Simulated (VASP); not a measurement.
# WN2: band edges, masses and strain, part 11 of 11

Wanted: where the band edges of WN2 lie, how heavy the carriers are and how strain moves the gap. The start is a computed cell from the Materials Project.

VASP 6.6.1, plane waves and PAW; the level of theory is named at each step.

So far. Step 24 (Bands of the strained cell): The run ends at a pressure of -14.01 GPa, with forces up to 7.5e-4 eV/Å. Step 26 (Orbitals for bands with HSE06): At this level the gap is 1.24 eV on the k-mesh of the self-consistent run, which can miss the band edges.

### Step 27. Bands with HSE06 (continued)

Level of this step: HSE06; plane waves and PAW (W, N) (VASP).

OUTCAR, selected parts (step 27):

```text
   k-points           NKPTS =     21   k-points in BZ     NKDIM =    144   number of bands    NBANDS=     14

   NELECT =      16.0000    total number of electrons

  exchange ACFDT corr.  =         0.00000000  see jH, gK, PRB 81, 115126

 E-fermi :   7.9205

 k-point     1 :       0.0000    0.0000    0.0000
  band No.  band energies     occupation
    ...
      4       0.8727      2.00000
      5       0.8727      2.00000
      6       5.4239      2.00000
      7       5.4239      2.00000
      8       6.4134      2.00000
      9       9.7579      0.00000
     10       9.7579      0.00000
     11      12.2940      0.00000
     12      13.0519      0.00000
     13      13.0519      0.00000
    ...

  Total       -1.8506305     -1.8506305     -2.2336365      0.0000000     -0.0000000      0.0000000
  in kB     -103.1843472   -103.1843472   -124.5393513      0.0000000     -0.0000000      0.0000000
  external PRESSURE =    -110.3026819 kB  Pullay stress =       0.0000000 kB

 POSITION                                       TOTAL-FORCE (eV/Angst)
 -----------------------------------------------------------------------------------
      1.45821      0.84190      1.95055        -0.000000     -0.000000      0.000000
      0.00000      0.00000      3.19379        -0.000000      0.000000     -0.179789
      0.00000      0.00000      0.70732         0.000000      0.000000      0.179789
 -----------------------------------------------------------------------------------
    total drift:                                0.000000     -0.000000     -0.000000

  FREE ENERGIE OF THE ION-ELECTRON SYSTEM (eV)
  ---------------------------------------------------
  free  energy   TOTEN  =       -36.5969355937 eV

  energy  without entropy=      -36.5969355937  energy(sigma->0) =      -36.59693559

[... 7 parts as in an earlier step ...]

[... 9 further parts left out ...]
```

This step gave:

- SCF cycles: 8
- free energy (TOTEN): -36.60 eV
- Fermi energy: 7.920 eV
- pressure: -11.03 GPa
- least gap on mesh and path: 1.628 eV
- least direct gap on mesh and path: 2.049 eV
- least direct gap at k: 0.2857, 0.2857, 0.5

Electronic bands along the path, in eV, zero at the valence-band top; v1 is the highest filled band, c1 the lowest empty one:

```
          point     v4     v3     v2     v1    c1    c2    c3    c4
              Γ  -6.93  -2.38  -2.38  -1.39  1.96  1.96  4.49  5.25
0.57 of the way  -6.10  -3.80  -3.08  -2.77  2.77  2.98  5.58  7.43
              M  -5.71  -4.47  -3.65  -2.58  3.82  4.09  6.42  8.59
0.57 of the way  -6.97  -6.20  -2.06  -1.73  2.45  5.22  5.87  9.06
              K  -7.97  -6.73  -1.53  -1.13  1.63  5.65  5.69  9.31
0.57 of the way  -6.36  -4.04  -2.64  -2.37  2.41  2.93  5.25  7.13
              Γ  -6.93  -2.38  -2.38  -1.39  1.96  1.96  4.49  5.25
0.43 of the way  -6.65  -3.33  -3.33  -1.86  2.76  2.76  4.72  5.20
              A  -5.71  -4.98  -4.98  -3.78  3.30  3.30  5.62  5.62
0.43 of the way  -6.36  -6.14  -3.77  -2.68  3.71  3.95  4.38  5.21
              L  -7.22  -6.31  -2.30  -1.38  4.52  4.60  5.17  5.64
0.57 of the way  -6.90  -5.63  -2.99  -0.68  2.39  3.70  5.39  6.13
              H  -6.99  -4.42  -4.23   0.00  2.17  2.36  5.32  6.71
0.57 of the way  -6.26  -6.06  -3.52  -2.35  3.22  4.10  4.72  5.18
              A  -5.71  -4.98  -4.98  -3.78  3.30  3.30  5.62  5.62
      jump to L  -7.22  -6.31  -2.30  -1.38  4.52  4.60  5.17  5.64
0.43 of the way  -7.04  -4.71  -2.45  -2.40  4.23  4.26  5.73  6.95
              M  -5.71  -4.47  -3.65  -2.58  3.82  4.09  6.42  8.59
      jump to K  -7.97  -6.73  -1.53  -1.13  1.63  5.65  5.69  9.31
0.43 of the way  -8.49  -5.37  -2.22  -1.15  1.83  4.03  6.51  7.68
              H  -6.99  -4.42  -4.23   0.00  2.17  2.36  5.32  6.71
```

Of the projections kept (W, N), the largest for each band there; the rest of the weight can lie on other orbitals:

```
point      v4      v3      v2      v1      c1      c2      c3      c4
    Γ  N 0.51  W 0.53  W 0.53  W 0.82  W 0.72  W 0.72  N 0.52  W 0.65
    M  N 0.83  W 0.60  N 0.61  W 0.88  W 0.87  W 0.99  W 0.65  W 0.57
    K  N 0.69  W 0.66  W 0.89  N 0.75  W 0.92  W 0.79  W 0.83  W 0.52
    Γ  N 0.51  W 0.53  W 0.53  W 0.82  W 0.72  W 0.72  N 0.52  W 0.65
    A  N 0.72  W 0.72  W 0.72  W 0.87  W 0.88  W 0.88  N 0.55  N 0.55
    L  N 0.80  W 0.65  W 0.84  N 0.68  W 0.88  W 0.94  W 0.69  W 0.79
```

The electronic bands as a text plot (rows in eV, shown from -8.0 to 5.0 only):

```
    4.7 |++      ++    +     ++++   + +++++     ++++         +
    4.2 |       +                    ++   ++       ++   ++++  +
    3.6 |      ++       +          +++  ++ ++  +    +++    +
    3.1 |    ++  ++      ++     ++++  ++     +     +   +       +
    2.6 |   ++         +++++   +            + +   +             +
    2.0 |+++       ++ +    ++++              ++ ++            +++
    1.5 |            +                         +            ++
    0.9 |
    0.4 |
   -0.2 |                                    ***                *
   -0.7 |                                   *                  *
   -1.2 |*         ****      **           **    **          ***
   -1.8 | **       *****    *  *       ***        *     *    *
   -2.3 |****   ***    ******** *     ******    ** *    ****  *
   -2.9 |  ***** *      ***      *   **     *     * *
   -3.4 |   * ***          *   *   **        * *   * **   *    *
   -3.9 |    **          **     * *  *                 *  **    *
   -4.5 |      **                *  *         *     *    *     **
   -5.0 |               *         **         *       ****
   -5.6 |      ****               ***       *  *    ****      *
   -6.1 |   ***  *     * **      *  **    **    *******   ** *
   -6.6 | **      *******  ** *** ** *****  *  ***  ****    *
   -7.2 |**        *        **      *  ***** **     *   **      *
   -7.7 |  *        ***    *     *   *    **       *           *
         Γ      M   K        Γ    A       L   H       A|L  M|K  H
```

Force by atom:

```
atom  x (eV/Å)  y (eV/Å)  z (eV/Å)   size
  W1     0.000     0.000     0.000  0.000
  N2     0.000     0.000    -0.180  0.180
  N3     0.000     0.000     0.180  0.180
```

At this level the gap is 1.63 eV. Forces of up to 0.18 eV/Å remain, so this geometry is not at rest at this level.

### Step 28. Summary of results

```json
{"gap, LDA": "1.16 eV", "gap with spin-orbit coupling": "0.842 eV", "gap, HSE06 without spin-orbit coupling": "1.63 eV", "electron masses, over edge bands and x, y, z, with spin-orbit coupling": "0.34 to 1.5 electron masses", "hole masses, over edge bands and x, y, z, with spin-orbit coupling": "0.34 to 0.41 electron masses", "mean electronic dielectric constant": "13.6"}
```

In words: In this P-6m2 structure, which need not be the stable phase, the LDA gap is 1.16 eV and indirect; the smallest direct gap is 1.43 eV. Spin-orbit coupling changes the gap by -0.32 eV. HSE06, on a coarser mesh, gives 1.63 eV, 0.47 eV more. The two step lengths give masses within 0 % of each other, so the edges are near parabolic along x, y and z; other directions were not tested. An edge lies off the Cartesian axes of reciprocal space, where x, y and z need not be principal axes, so masses along them can mix longitudinal and transverse values. Stretching all axes by 0.5 % moves the gap by -49 meV. Where a small direct gap sets a mass, a semilocal functional that makes the gap too small makes the mass too light; phonons, excitons and temperature are left out.

Measured cost of this study's runs, whether or not they are used above (VASP, WN2, 3 atoms, cutoff 520 eV), all on 4 MPI ranks of Intel Xeon Platinum 8488C (Sapphire Rapids), shared host:

| run | level | k-mesh | runs | wall time |
| --- | --- | --- | --- | --- |
| relaxation of atoms | LDA | 10×10×8 | 9 | 14 to 41 s each |
| SCF and bands | LDA | 16×16×10 | 1 | 38 s |
| SCF and bands | LDA | 10×10×8 | 10 | 13 to 35 s each |
| SCF and bands | LDA, spin-orbit | 10×10×8 | 2 | 78 s to 1.7 min each |
| DFPT phonons and dielectric response | LDA | 16×16×10 | 1 | 8.6 min |
| SCF | PBE | 6×6×4 | 1 | 5.4 s |
| SCF and bands | HSE06 | 6×6×4 | 1 | 15 min |

[Lines on the potential files, build, host, timing and source positions are cut from VASP's logs without a mark.]

[Logs are printed without paths, hosts, clocks, repeated set-up lines and the standing remarks that a program may print on its own settings, such as how far it seeks lower states.]

[Hosts, paths, dates, database ids (printed as entryN), source tags and the programs' standing remarks are cut or masked in the printed files.]

[In band tables of VASP the shares of atoms and orbitals are scaled to a sum of 1 inside the atoms' spheres.]
